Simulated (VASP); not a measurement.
# Ta2O5 (P2/m) in VASP: notebook

Ta2O5 is run at these levels: r2SCAN; tasks: single point.

Everything below comes from runs of VASP 6.6.1. Logs are shortened: lines on timing, memory, paths and dates and some standing lists are left out, and cuts for length are marked.

### 1 The cell of the first run

Symmetry: P2/m, No. 10, monoclinic system. The conventional cell has a = 3.666 Å, b = 3.857 Å, c = 6.457 Å, α = 90.00°, β = 92.15°, γ = 90.00°. Within 2.6 Å of Ta (site symmetry 2/m) lie 6 O at 1.93 to 2.21 Å. Within 2.4 Å of Ta (site symmetry 2/m) lie 6 O at 1.83 to 2.07 Å. Within 2.6 Å of O (site symmetry 2/m) lie 2 Ta at 1.93 Å. Within 3.0 Å of O (site symmetry m) lie 3 Ta at 2.07 to 2.21 Å and 9 O at 2.32 to 2.93 Å. Within 2.7 Å of O (site symmetry 2/m) lie 2 Ta at 1.93 Å and 4 O at 2.66 Å. Within 2.4 Å of O (site symmetry 2/m) lie 2 Ta at 1.83 Å.

### 2 Single point, r2SCAN (strain +0.0375 x Voigt [0, 0, 0, 0, 1, 0])

Contents of POSCAR:

```
Ta2O5
1.0
    3.6656528721      0.0000000000      0.0687309914
    0.0000000000      3.8573466781      0.0000000000
    0.1210535200      0.0000000000      6.4561877307
Ta O
2 5
Direct
    0.5000000000      0.0000000000      0.5000000000
    0.0000000000      0.0000000000      0.0000000000
    0.5000000000      0.5000000000      0.5000000000
    0.0000000000      0.0000000000      0.6796671575
    0.0000000000      0.5000000000      0.0000000000
    0.5000000000      0.0000000000      0.0000000000
    0.0000000000      0.0000000000      0.3203328425
```

Contents of INCAR.step1:

```
  PREC = Accurate
  ENCUT = 520
  ISMEAR = 0
  SIGMA = 0.05
  LREAL = F
  LASPH = T
  NELM = 80
  NBANDS = 35
  GGA = PE
  ALGO = Normal
  EDIFF = 1E-4
  LWAVE = T
  LCHARG = F
```

Contents of INCAR.step2:

```
  PREC = Accurate
  ENCUT = 520
  EDIFF = 1E-6
  ISMEAR = 0
  SIGMA = 0.05
  LREAL = F
  LASPH = T
  NELM = 80
  ALGO = Normal
  ISIF = 2
  LWAVE = F
  LCHARG = F
  METAGGA = R2SCAN
  LMIXTAU = T
  NBANDS = 35
  ISTART = 1
```

Contents of KPOINTS:

```
Automatic mesh
0
Gamma
  8 8 4
```

Potentials or basis: VASP PAW PBE potentials, release 64 (Ta_pv, O).

Command:

```
> cat potpaw_PBE.64/Ta_pv/POTCAR potpaw_PBE.64/O/POTCAR > POTCAR
> cp INCAR.step1 INCAR
> mpirun -np 1 vasp_std > vasp.out
> cp INCAR.step2 INCAR
> mpirun -np 1 vasp_std > vasp.out
```

OUTCAR:

```text
PREC = Accurate
   ENCUT = 520
   EDIFF = 1E-6
   ISMEAR = 0
   LREAL = F
   LASPH = T
   NELM = 80
   ISIF = 2
   METAGGA = R2SCAN
   ISTART = 1

 ion  position               nearest neighbor table
   1  0.500  0.000  0.500-   3 1.93   3 1.93   7 2.13   4 2.13   4 2.21   7 2.21
   2  0.000  0.000  0.000-   6 1.83   6 1.83   5 1.93   5 1.93   4 2.07   7 2.07
   3  0.500  0.500  0.500-   1 1.93   1 1.93
   4  0.000  0.000  0.680-   2 2.07   1 2.13   1 2.21
   5  0.000  0.500  0.000-   2 1.93   2 1.93
   6  0.500  0.000  0.000-   2 1.83   2 1.83
   7  0.000  0.000  0.320-   2 2.07   1 2.13   1 2.21

  LATTYP: Found a simple monoclinic cell.
 ALAT       =     3.6662971685
 B/A-ratio  =     1.0521096629
 C/A-ratio  =     1.7612654433
 COS(beta)  =    -0.0374868211

  Lattice vectors:

 A1 = (   3.6656528721,   0.0000000000,   0.0687309914)
 A2 = (   0.0000000000,  -3.8573466781,   0.0000000000)
 A3 = (  -0.1210535200,   0.0000000000,  -6.4561877307)

Analysis of symmetry for initial positions (statically):
=====================================================================
 Subroutine PRICEL returns:
 Original cell was already a primitive cell.

 Routine SETGRP: Setting up the symmetry group for a
 simple monoclinic supercell.

 Subroutine GETGRP returns: Found  4 space group operations
 (whereof  4 operations were pure point group operations)
 out of a pool of  4 trial point group operations.

The static configuration has the point symmetry C_2h.

Analysis of symmetry for dynamics (positions and initial velocities):
=====================================================================
 Subroutine PRICEL returns:
 Original cell was already a primitive cell.

 Routine SETGRP: Setting up the symmetry group for a
 simple monoclinic supercell.

 Subroutine GETGRP returns: Found  4 space group operations
 (whereof  4 operations were pure point group operations)
 out of a pool of  4 trial point group operations.

The dynamic configuration has the point symmetry C_2h.

 Subroutine INISYM returns: Found  4 space group operations
 (whereof  4 operations are pure point group operations),
 and found     1 'primitive' translations

----------------------------------------------------------------------------------------

                                     Primitive cell

  volume of cell :      91.2564

  direct lattice vectors                    reciprocal lattice vectors
     3.665652872  0.000000000  0.068730991     0.272898641  0.000000000 -0.005116850
     0.000000000  3.857346678  0.000000000     0.000000000  0.259245560  0.000000000
     0.121053520  0.000000000  6.456187731    -0.002905212  0.000000000  0.154944640

  length of vectors
     3.666297169  3.857346678  6.457322508     0.272946607  0.259245560  0.154971874

  position of ions in fractional coordinates (direct lattice)
     0.500000000  0.000000000  0.500000000
     0.000000000  0.000000000  0.000000000
     0.500000000  0.500000000  0.500000000
     0.000000000  0.000000000  0.679667157
     0.000000000  0.500000000  0.000000000
     0.500000000  0.000000000  0.000000000
     0.000000000  0.000000000  0.320332843

  ion indices of the primitive-cell ions
   primitive index   ion index
                 1           1
                 2           2
                 3           3
                 4           4
                 5           5
                 6           6
                 7           7

----------------------------------------------------------------------------------------

 KPOINTS: Automatic mesh

Automatic generation of k-mesh.
 Grid dimensions read from file:
 generate k-points for:    8    8    4

 Generating k-lattice:

  Cartesian coordinates                     Fractional coordinates (reciprocal lattice)
     0.034112330  0.000000000 -0.000639606     0.125000000  0.000000000  0.000000000
     0.000000000  0.032405695  0.000000000     0.000000000  0.125000000  0.000000000
    -0.000726303  0.000000000  0.038736160     0.000000000  0.000000000  0.250000000

  Length of vectors
     0.034118326  0.032405695  0.038742969

  Shift w.r.t. Gamma in fractional coordinates (k-lattice)
     0.000000000  0.000000000  0.000000000

 Subroutine IBZKPT returns following result:
 ===========================================

 Found     90 irreducible k-points:

 Following reciprocal coordinates:
            Coordinates               Weight
  0.000000  0.000000  0.000000      1.000000
  0.125000  0.000000  0.000000      2.000000
  0.250000  0.000000  0.000000      2.000000
  0.375000  0.000000  0.000000      2.000000
  0.500000  0.000000  0.000000      1.000000
  0.000000  0.125000  0.000000      2.000000
[... 16 lines left out ...]
  0.250000  0.500000  0.000000      2.000000
  0.375000  0.500000  0.000000      2.000000
 [... further k-points ...]
   k-points           NKPTS =     90   k-points in BZ     NKDIM =     90   number of bands    NBANDS=     35
   number of dos      NEDOS =    301   number of ions     NIONS =      7
   total plane-waves  NPLWV =  40320
   dimension x,y,z NGX =    28 NGY =   30 NGZ =   48
   dimension x,y,z NGXF=    56 NGYF=   60 NGZF=   96
   ions per type =               2   5
   NGX,Y,Z   is equivalent  to a cutoff of  12.70, 12.93, 12.36 a.u.
   NGXF,Y,Z  is equivalent  to a cutoff of  25.39, 25.86, 24.72 a.u.
 SYSTEM =  unknown system
   PREC   = accura    normal or accurate (medium, high low for compatibility)
   ISTART =      1    job   : 0-new  1-cont  2-samecut
   ICHARG =      0    charge: 1-file 2-atom 10-const
   ISPIN  =      1    spin polarized calculation?
   LNONCOLLINEAR =      F non collinear calculations
   LSORBIT =      F    spin-orbit coupling
   LASPH  =      T    aspherical Exc in radial PAW
   ENCUT  =  520.0 eV  38.22 Ry    6.18 a.u.   6.82  7.17 12.01*2*pi/ulx,y,z
   NELM   =     80;   NELMIN=  2; NELMDL=  0     # of ELM steps
   EDIFF  = 0.1E-05   stopping-criterion for ELM
   LREAL  =      F    real-space projection
   EDIFFG = 0.1E-04   stopping-criterion for IOM
   NSW    =      0    number of steps for IOM
   IBRION =     -1    ionic relax: 0-MD 1-quasi-New 2-CG
   NFREE  =      0    steps in history (QN), initial steepest desc. (CG)
   ISIF   =      2    stress and relaxation
   ISYM   =      2    0-nonsym 1-usesym 2-fastsym
   POTIM  = 0.5000    time-step for ionic-motion
   TEBEG  =    0.0;   TEEND  =   0.0 temperature during run
   PSTRESS=    0.0 pullay stress
   NELECT =      52.0000    total number of electrons
   NUPDOWN=      -1.0000    fix difference up-down
   EMIN   =  10.00;   EMAX   =-10.00  energy-range for DOS
   EFERMI =   0.00;   METHOD = LEGACY
   ISMEAR =     0;   SIGMA  =   0.05  broadening in eV -4-tet -1-fermi 0-gaus
   EFERMI_NEDOS =   21; number of points for ismear=-14 and -15
   IALGO  =     38    algorithm
   IMIX   =      4    mixing-type and parameters
     AMIX     =   0.40;   BMIX     =  1.00
     AMIX_MAG =   1.60;   BMIX_MAG =  1.00
  volume/ion in A,a.u.               =      13.04        87.98
  Fermi-wavevector in a.u.,A,eV,Ry     =   1.357234  2.564801 25.063084  1.842085
  Thomas-Fermi vector in A             =   2.484170
   LORBIT       =      0    0 simple, 1 ext, 2 COOP (PROOUT), +10 PAW based schemes
   METAGGA = R2SCAN    functional components
   LHFCALC =     F    Hartree Fock is set to
   AEXX    =    0.0000 exact exchange contribution
   IVDW    =     0    specifies the selected vdW correction
   LEPSILON=     F    determine dielectric tensor
   LRPA    =     F    only Hartree local field effects (RPA)
 non-spin polarized calculation
 Gauss-broadening in eV      SIGMA  =   0.05
  energy-cutoff  :      520.00
  volume of cell :       91.26
 maximum number of plane-waves:      2484
   NGX = 13   NGY = 15   NGZ = 23

 number of electron      52.0000005 magnetization

 Free energy of the ion-electron system (eV)
  ---------------------------------------------------
  ext. energy  EPLUGINS =         0.00000000
  ---------------------------------------------------
  free energy    TOTEN  =      -146.23857351 eV

  energy without entropy =     -146.23857351  energy(sigma->0) =     -146.23857351

 E-fermi :   2.2949     XC(G=0): -11.1174

 val. band max:        2.0694761789   @ k =   0.5000   0.5000   0.5000
 cond. band min:       2.6767922944   @ k =   0.5000   0.0000   0.0000
 fundamental gap:      0.6073161155
 Fermi energy:         2.2948729707

 k-point     1 :       0.0000    0.0000    0.0000
  band No.  band energies     occupation
      1     -35.9413      2.00000
      2     -35.6333      2.00000
      3     -35.5042      2.00000
      4     -33.5883      2.00000
      5     -33.4564      2.00000
      6     -33.2236      2.00000
[... 27 lines left out ...]
     34       8.5384      0.00000
     35       8.9415      0.00000

 k-point     2 :       0.1250    0.0000    0.0000
  band No.  band energies     occupation
      1     -35.9383      2.00000
      2     -35.6326      2.00000
      3     -35.5212      2.00000
      4     -33.6314      2.00000
      5     -33.4556      2.00000
      6     -33.2219      2.00000
[... 27 lines left out ...]
     34       8.4070      0.00000
     35       8.6657      0.00000

 k-point     3 :       0.2500    0.0000    0.0000
  band No.  band energies     occupation
      1     -35.9310      2.00000
      2     -35.6309      2.00000
      3     -35.5620      2.00000
      4     -33.7338      2.00000
      5     -33.4529      2.00000
      6     -33.2179      2.00000
[... 27 lines left out ...]
     34       7.8812      0.00000
     35       9.0293      0.00000

 k-point     4 :       0.3750    0.0000    0.0000
  band No.  band energies     occupation
      1     -35.9237      2.00000
      2     -35.6291      2.00000
      3     -35.6023      2.00000
      4     -33.8333      2.00000
      5     -33.4497      2.00000
      6     -33.2138      2.00000
[... 27 lines left out ...]
     34       8.2181      0.00000
     35       9.6736      0.00000

 k-point     5 :       0.5000    0.0000    0.0000
  band No.  band energies     occupation
      1     -35.9207      2.00000
      2     -35.6284      2.00000
      3     -35.6188      2.00000
      4     -33.8737      2.00000
      5     -33.4484      2.00000
      6     -33.2121      2.00000
[... 638 lines left out ...]
 k-point    22 :       0.1250    0.5000    0.0000
  band No.  band energies     occupation
      1     -35.9334      2.00000
      2     -35.7659      2.00000
      3     -35.5164      2.00000
      4     -33.6261      2.00000
      5     -33.4501      2.00000
      6     -33.3684      2.00000
[... 27 lines left out ...]
     34       8.6415      0.00000
     35      10.5002      0.00000

 k-point    23 :       0.2500    0.5000    0.0000
  band No.  band energies     occupation
      1     -35.9261      2.00000
      2     -35.7639      2.00000
      3     -35.5569      2.00000
      4     -33.7282      2.00000
      5     -33.4473      2.00000
      6     -33.3640      2.00000
[... 27 lines left out ...]
     34       9.1283      0.00000
     35      10.5039      0.00000

 k-point    24 :       0.3750    0.5000    0.0000
  band No.  band energies     occupation
      1     -35.9188      2.00000
      2     -35.7619      2.00000
      3     -35.5971      2.00000
      4     -33.8275      2.00000
      5     -33.4442      2.00000
      6     -33.3596      2.00000
[... 27 lines left out ...]
     34      10.0680      0.00000
     35      10.5387      0.00000

 [... further k-points ...]
[... 5 lines left out ...]
  --------------------------------------------------------------------------------------
  -------------------------------------------------------------------------------------
  Total        1.0740284      0.8908843      0.4723731      0.0000000      0.0000000     -1.4124094
  in kB       18.8565786     15.6411412      8.2933947      0.0000000      0.0000000    -24.7974905
  external PRESSURE =      14.2637048 kB  Pullay stress =       0.0000000 kB

 VOLUME and BASIS-vectors are now :
 -----------------------------------------------------------------------------
  energy-cutoff  :      520.00
  volume of cell :       91.26
      direct lattice vectors                 reciprocal lattice vectors
     3.665652872  0.000000000  0.068730991     0.272898641  0.000000000 -0.005116850
     0.000000000  3.857346678  0.000000000     0.000000000  0.259245560  0.000000000
     0.121053520  0.000000000  6.456187731    -0.002905212  0.000000000  0.154944640

 POSITION                                       TOTAL-FORCE (eV/Angst)
 -----------------------------------------------------------------------------------
      1.89335      0.00000      3.26246         0.000000     -0.000000      0.000000
      0.00000      0.00000      0.00000        -0.000000     -0.000000      0.000000
      1.89335      1.92867      3.26246         0.000000     -0.000000      0.000000
      0.08228      0.00000      4.38806         0.180641     -0.000000     -0.010658
      0.00000      1.92867      0.00000        -0.000000     -0.000000      0.000000
      1.83283      0.00000      0.03437         0.000000     -0.000000      0.000000
      0.03878      0.00000      2.06813        -0.180641      0.000000      0.010658
 -----------------------------------------------------------------------------------
    total drift:                                0.000000      0.000000      0.000000

  FREE ENERGIE OF THE ION-ELECTRON SYSTEM (eV)
  ---------------------------------------------------
  free  energy   TOTEN  =      -146.2385735126 eV

  energy  without entropy=     -146.2385735126  energy(sigma->0) =     -146.23857351
```

Wall time 8.4 min (1 thread of Intel Xeon Platinum 8488C (Sapphire Rapids), shared host); peak memory 0.35 GiB.

What came out:

```
Free energy            : -146.2386 eV
Pressure               : 1.4 GPa
Largest force          : 0.181 eV/Å
Band gap on the k mesh : 0.61 eV (least direct gap 0.90 eV)
```

Forces in eV/Å, atoms in the order of the input:
```
Ta   0.000  0.000  0.000
Ta   0.000  0.000  0.000
O    0.000  0.000  0.000
O    0.181  0.000 -0.011
O    0.000  0.000  0.000
O    0.000  0.000  0.000
O   -0.181  0.000  0.011
```

Levels at points of the mesh, in eV from the valence-band top:
```csv
k point,band 22,band 23,band 24,band 25,band 26,band 27,band 28,band 29,band 30,band 31
"(0.00, 0.00, 0.00)",-2.01,-1.72,-1.07,-0.93,-0.76,0.74,1.22,1.56,2.55,2.81
"(0.50, 0.00, 0.00)",-2.62,-2.17,-1.70,-1.35,-1.31,0.61,0.83,2.71,3.63,3.75
"(0.00, 0.50, 0.00)",-2.65,-2.57,-1.77,-1.52,-0.93,1.01,2.62,4.24,4.34,5.88
"(0.50, 0.50, 0.00)",-2.58,-2.37,-1.68,-1.07,0.00,0.90,3.68,3.88,4.77,6.37
"(0.00, 0.00, 0.50)",-2.33,-2.13,-1.42,-0.95,-0.76,1.24,1.41,1.81,2.79,3.16
"(0.50, 0.00, 0.50)",-2.62,-2.30,-1.63,-1.33,-1.20,0.65,1.16,1.90,3.35,4.27
"(0.00, 0.50, 0.50)",-2.69,-2.66,-1.82,-1.73,-1.58,1.64,3.22,4.24,4.34,5.95
"(0.50, 0.50, 0.50)",-3.63,-3.34,-2.47,-0.99,0.00,1.25,3.45,3.90,4.72,6.32
```

Caveat: the cell differs from its parent crystal (strain +0.0375 x Voigt [0, 0, 0, 0, 1, 0]); the PAW data sets were made with another functional, which shifts forces and pressure a little; spin-orbit coupling is left out, which moves the levels of the heavy elements. A k mesh can miss the band edges.

[end of part 1 of 2]
